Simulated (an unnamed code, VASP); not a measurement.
# Cross-check of LaCoO3 between VASP and the unnamed code

Aim: how closely do two programs agree when they are given the same cell, functional and k mesh? The cell is taken from a series of runs on this material, whose earlier steps may have relaxed, scaled, displaced or heated it; both programs get it as it stands.

Method: plane waves, with VASP 6.6.1 beside it; PBEsol, in the unnamed code.

**1. The starting structure**

Symmetry: R-3c, No. 167, trigonal system. Conventional cell: a = 5.402 Å, b = 5.402 Å, c = 12.816 Å, α = 90.00°, β = 90.00°, γ = 120.00°. Nearest to La lie 12 O at 2.38 to 3.02 Å. Nearest to Co lie 6 O at 1.92 Å. Nearest to O lie 2 Co at 1.92 Å and 4 La at 2.38 to 3.02 Å. Farther neighbours and most contacts between anions are not listed.

**2. VASP: relaxation of cell and atoms, PBEsol**

The relaxed volume is the usual yardstick between codes: in a stiff, nearly cubic crystal its relative difference is about their pressure difference at one cell divided by the bulk modulus.

Lines of VASP's logs that name or quote its potential files are left out.

INCAR

```
SYSTEM = LaCoO3
PREC = Accurate
ENCUT = 600
EDIFF = 1E-07
NELM = 200
ISMEAR = 1
SIGMA = 0.2
LREAL = .FALSE.
ALGO = Normal
GGA = PS
NBANDS = 48
LASPH = .TRUE.
LORBIT = 11
LWAVE = .FALSE.
LCHARG = .FALSE.
ISIF = 3
IBRION = 2
NSW = 80
EDIFFG = -0.005
GGA_COMPAT = .FALSE.
NELMIN = 4
LMAXMIX = 6
KPAR = 2
```

POSCAR

```
LaCoO3
1.0
    2.7011820000      1.5595280000      4.2720560000
   -2.7011820000      1.5595280000      4.2720560000
    0.0000000000     -3.1190570000      4.2720560000
La Co O
2 2 6
Direct
    0.2500000267      0.2500000267      0.2499999466
    0.7500000802      0.7500000802      0.7499998397
    0.5000000534      0.5000000534      0.4999998931
    0.0000000000      0.0000000000      0.0000000000
    0.8087465295      0.2500000252      0.6912534452
    0.1912535773      0.7500000816      0.3087463410
    0.2499999500      0.6912538159      0.8087462342
    0.7500001569      0.3087462910      0.1912535521
    0.6912537075      0.8087463459      0.2499999466
    0.3087463994      0.1912537609      0.7499998397
```

KPOINTS

```
Automatic mesh
0
Gamma
9 9 9
0 0 0
```

The projector-augmented-wave data sets are La, Co and O (PBE family, release 64).

Started as:

```console
$ mpirun -np 2 vasp_std
```

Numbers of over 12 decimals in the logs are rounded to 6 here.

Log:

```text
[banner, memory and clock lines left out]
running    2 mpi-ranks, on    1 nodes
 distrk:  each k-point on    1 cores,    2 groups
 distr:  one band on    1 cores,    1 groups

 POSCAR found type information on POSCAR LaCoO
 POSCAR found :  3 types and      10 ions
|                                                                             |
|               ----> ADVICE to this user running VASP <----                  |
|                                                                             |
|     You enforced a specific xc type in the INCAR file but a different       |
|     [... a line on the potential file left out ...]
|     I HOPE YOU KNOW WHAT YOU ARE DOING!                                     |
|                                                                             |

 LDA part: xc-table for (Slater+PW92), standard interpolation
 POSCAR, INCAR and KPOINTS ok, starting setup
 FFT: planning ... GRIDC
 FFT: planning ... GRID_SOFT
 FFT: planning ... GRID
 WAVECAR not read
 entering main loop
       N       E                     dE             d eps       ncg     rms          rms(c)
DAV:   1     0.965617519564E+03    0.96562E+03   -0.33596E+04  9248   0.283E+03
DAV:   2     0.211967699664E+03   -0.75365E+03   -0.68753E+03  8976   0.516E+02
DAV:   3    -0.428463860977E+02   -0.25481E+03   -0.24605E+03 10912   0.264E+02
DAV:   4    -0.915888486922E+02   -0.48742E+02   -0.47133E+02 14016   0.107E+02
DAV:   5    -0.970661571960E+02   -0.54773E+01   -0.51743E+01 15336   0.361E+01    0.385E+01
DAV:   6    -0.109951270453E+03   -0.12885E+02   -0.51293E+02 12152   0.171E+02    0.867E+01
DAV:   7    -0.790173398227E+02    0.30934E+02   -0.13700E+02 12160   0.144E+02    0.967E+00
DAV:   8    -0.806528749008E+02   -0.16355E+01   -0.24091E+01 14768   0.320E+01    0.559E+00
DAV:   9    -0.806879983856E+02   -0.35123E-01   -0.23568E+00 13328   0.145E+01    0.215E+00
DAV:  10    -0.806613737583E+02    0.26625E-01   -0.47596E-01 13720   0.765E+00    0.651E-01
DAV:  11    -0.806706582188E+02   -0.92845E-02   -0.17925E-01 15488   0.277E+00    0.514E-01
DAV:  12    -0.806680014653E+02    0.26568E-02   -0.14143E-02 15192   0.842E-01    0.204E-01
DAV:  13    -0.806674824169E+02    0.51905E-03   -0.60019E-03 14080   0.402E-01    0.341E-02
DAV:  14    -0.806675151658E+02   -0.32749E-04   -0.39202E-04 14512   0.145E-01    0.173E-02
DAV:  15    -0.806675185312E+02   -0.33654E-05   -0.51775E-05 13832   0.492E-02    0.104E-02
DAV:  16    -0.806675171318E+02    0.13994E-05   -0.17147E-05 12568   0.257E-02    0.328E-03
DAV:  17    -0.806675173285E+02   -0.19674E-06   -0.22644E-06 13952   0.131E-02    0.135E-03
DAV:  18    -0.806675173327E+02   -0.41873E-08   -0.15554E-07  6920   0.358E-03
   1 F= -.80667517E+02 E0= -.80679241E+02  d E =-.806675E+02
[...]
2 F= -.80667472E+02 E0= -.80679216E+02  d E =0.454098E-04
[...]
3 F= -.80667740E+02 E0= -.80679474E+02  d E =-.222596E-03
[...]
4 F= -.80667740E+02 E0= -.80679473E+02  d E =-.222539E-03
 curvature:  -0.23 expect dE=-0.368E-05 dE for cont linesearch -0.416E-06
 ZBRENT: accuracy reached
 trial: gam=-0.02670 g(F)=  0.918E-05 g(S)=  0.650E-05 ort = 0.410E-04 (trialstep = 0.893E+00)
 search vector abs. value=  0.142E-04
 bond charge predicted
       N       E                     dE             d eps       ncg     rms          rms(c)
DAV:   1    -0.806677427245E+02   -0.27999E-05   -0.21737E-03 10504   0.338E-01    0.204E-02
DAV:   2    -0.806677531129E+02   -0.10388E-04   -0.15626E-04 14072   0.109E-01    0.107E-02
DAV:   3    -0.806677515756E+02    0.15373E-05   -0.70201E-06 13376   0.349E-02    0.697E-03
DAV:   4    -0.806677511673E+02    0.40832E-06   -0.31786E-06 12472   0.301E-02    0.393E-03
DAV:   5    -0.806677509741E+02    0.19312E-06   -0.96449E-07  9256   0.140E-02    0.985E-04
DAV:   6    -0.806677509710E+02    0.31750E-08   -0.33167E-07  8104   0.462E-03
   5 F= -.80667751E+02 E0= -.80679493E+02  d E =-.110992E-04
 trial-energy change:   -0.000011  1 .order   -0.000011   -0.000013   -0.000010
 step:   3.4566(harm=  3.4566)  dis= 0.00089  next Energy=   -80.667765 (dE=-0.252E-04)
 reached required accuracy - stopping structural energy minimisation
```

Parts of OUTCAR (step 2):

```text
ion  position               nearest neighbor table
   1  0.250  0.250  0.250-   5 2.38   9 2.38   7 2.38   8 2.66   6 2.66  10 2.66   6 2.66   8 2.66
                            10 2.66   3 3.20   4 3.20   3 3.30   3 3.30   4 3.30   4 3.30   4 3.30
   2  0.750  0.750  0.750-   6 2.38  10 2.38   8 2.38   7 2.66   5 2.66   9 2.66   5 2.66   7 2.66
                             9 2.66   4 3.20   3 3.20   4 3.30   3 3.30   3 3.30   4 3.30   4 3.30
   3  0.500  0.500  0.500-  10 1.92   9 1.92   6 1.92   5 1.92   8 1.92   7 1.92   1 3.20   2 3.20
                             2 3.30   2 3.30   1 3.30   1 3.30   2 3.30   1 3.30
   4  0.000  0.000  0.000-   8 1.92   7 1.92   6 1.92   9 1.92   5 1.92  10 1.92   2 3.20   1 3.20
                             2 3.30   1 3.30   1 3.30   2 3.30   2 3.30   1 3.30
   5  0.809  0.250  0.691-   3 1.92   4 1.92   1 2.38   2 2.66   2 2.66
   6  0.191  0.750  0.309-   4 1.92   3 1.92   2 2.38   1 2.66   1 2.66
   7  0.250  0.691  0.809-   4 1.92   3 1.92   1 2.38   2 2.66   2 2.66
   8  0.750  0.309  0.191-   4 1.92   3 1.92   2 2.38   1 2.66   1 2.66
   9  0.691  0.809  0.250-   3 1.92   4 1.92   1 2.38   2 2.66   2 2.66
  10  0.309  0.191  0.750-   3 1.92   4 1.92   2 2.38   1 2.66   1 2.66

  LATTYP: Found a trigonal (rhomboedric) cell.
 ALAT       =     5.2895159548
 COS(alpha) =     0.4784380041

 Subroutine GETGRP returns: Found 12 space group operations
 (whereof  6 operations were pure point group operations)

The static configuration has the point symmetry S_6 .
 The point group associated with its full space group is D_3d.

 Found     85 irreducible k-points:

   k-points           NKPTS =     85   k-points in BZ     NKDIM =     85   number of bands    NBANDS=     48

   dimension x,y,z NGX =    42 NGY =   42 NGZ =   42
   dimension x,y,z NGXF=    84 NGYF=   84 NGZF=   84

   ENCUT  =  600.0 eV  44.10 Ry    6.64 a.u.  10.56 10.56 10.56*2*pi/ulx,y,z

   NELECT =      76.0000    total number of electrons

 k-points in reciprocal lattice and weights: Automatic mesh
   0.00000000  0.00000000  0.00000000       0.001
   0.11111111 -0.00000000 -0.00000000       0.008
   0.22222222 -0.00000000 -0.00000000       0.008
   0.33333333 -0.00000000  0.00000000       0.008
   0.44444444 -0.00000000 -0.00000000       0.008
   0.11111111  0.11111111 -0.00000000       0.008
   0.22222222  0.11111111 -0.00000000       0.016
   0.33333333  0.11111111  0.00000000       0.016
   0.44444444  0.11111111 -0.00000000       0.016
[...]
0.44444444  0.44444444  0.44444444       0.003
  -0.44444444  0.44444444  0.44444444       0.008

 average (electrostatic) potential at core
       1 -93.1448       2 -93.1448       3 -79.6625       4 -79.6625       5 -66.1407
       6 -66.1407       7 -66.1407       8 -66.1407       9 -66.1407      10 -66.1407

 E-fermi :   8.9858

 k-point     1 :       0.0000    0.0000    0.0000
  band No.  band energies     occupation
    ...
     33       7.3209      2.00000
     34       7.5229      2.00000
     35       7.5278      2.00000
     36       8.3955      2.00024
     37       8.3956      2.00024
     38       9.1379      0.04163
     39       9.2483     -0.06882
     40       9.2483     -0.06882
     41      12.0274     -0.00000
     42      12.0274     -0.00000
    ...

 k-point     2 :       0.1111   -0.0000   -0.0000
  band No.  band energies     occupation
    ...
     33       7.4965      2.00000
     34       7.5453      2.00000
     35       7.6493      2.00000
     36       8.5281      2.00565
     37       8.5806      2.01467
     38       9.0895      0.24011
     39       9.2269     -0.07080
     40       9.2356     -0.07074
     41      11.9044     -0.00000
     42      11.9098     -0.00000
    ...

 k-point     3 :       0.2222   -0.0000   -0.0000
  band No.  band energies     occupation
    ...
     34       7.7267      2.00000
     35       7.8541      2.00000
     36       8.7657      2.06531
     37       8.8370      1.94875
     38       8.9553      1.25510
     39       9.2546     -0.06722
     40       9.3060     -0.04603
     41      11.5977     -0.00000
     42      11.6003     -0.00000
     43      12.4954     -0.00000
    ...

  Total        0.0069514      0.0069514     -0.0173146      0.0000000      0.0000000      0.0000000
  in kB        0.1033181      0.1033181     -0.2573444      0.0000000      0.0000000      0.0000000
  external PRESSURE =      -0.0169027 kB  Pullay stress =       0.0000000 kB

  energy-cutoff  :      600.00
  volume of cell :      107.80
      direct lattice vectors                 reciprocal lattice vectors
     2.699887191  1.558780442  4.268999842     0.185192923  0.106921172  0.078082310
    -2.699887191  1.558780442  4.268999842    -0.185192923  0.106921172  0.078082310
     0.000000000 -3.117561883  4.268999842     0.000000000 -0.213842343  0.078082285

 POSITION                                       TOTAL-FORCE (eV/Angst)
 -----------------------------------------------------------------------------------
      0.00000      0.00000      3.20175         0.000000     -0.000000     -0.000000
      0.00000      0.00000      9.60525         0.000000     -0.000000     -0.000000
      0.00000      0.00000      6.40350         0.000000     -0.000000     -0.000000
      2.69989      1.55878      4.26900         0.000000     -0.000000     -0.000000
      1.50878     -0.50427      7.47075         0.002422      0.004195      0.000000
     -1.50878      0.50427      5.33625        -0.002422     -0.004195     -0.000000
     -1.19110     -1.05451      7.47075         0.002422     -0.004195     -0.000000
      1.19110      1.05451      5.33625        -0.002422      0.004195      0.000000
     -0.31768      1.55878      7.47075        -0.004844     -0.000000      0.000000
      0.31768     -1.55878      5.33625         0.004844     -0.000000     -0.000000
 -----------------------------------------------------------------------------------
    total drift:                               -0.000102     -0.001098      0.000851

  FREE ENERGIE OF THE ION-ELECTRON SYSTEM (eV)
  ---------------------------------------------------
  free  energy   TOTEN  =       -80.6677509710 eV

  energy  without entropy=      -80.7029769928  energy(sigma->0) =      -80.67949298

 reached required accuracy - stopping structural energy minimisation

 total charge
# of ion       s       p       d       f       tot
--------------------------------------------------
    1        2.028   5.690   0.641   0.247   8.607
    2        2.028   5.690   0.641   0.247   8.607
    3        0.410   0.644   7.308   0.000   8.362
    4        0.410   0.644   7.308   0.000   8.362
    5        1.553   3.445   0.000   0.000   4.998
    6        1.553   3.445   0.000   0.000   4.998
    7        1.553   3.445   0.000   0.000   4.998
    8        1.553   3.445   0.000   0.000   4.998
    9        1.553   3.445   0.000   0.000   4.998
   10        1.553   3.445   0.000   0.000   4.998
--------------------------------------------------
tot         14.192  33.340  15.898   0.494  63.925

[... 3 further parts left out ...]
```

This run has no spin polarisation, so a moment on Co, if there is one, isn't seen. Oxides and halides of Co are often magnetic insulators, and a metal at this level, without U or exact exchange, may be an artefact. The run keeps the 12 symmetry operations of its start, so it cannot find a distortion of lower symmetry.

(Part 1 of 2 ends here.)

[Lines on the potential files, build, host, timing and source positions are cut from VASP's logs without a mark.]

[Logs are printed without paths, hosts, clocks, repeated set-up lines and the standing remarks that a program may print on its own settings, such as how far it seeks lower states.]

[Hosts, paths, dates, database ids (printed as entryN), source tags and the programs' standing remarks are cut or masked in the printed files.]

[VASP runs that did not converge can be left out without a line of their own.]
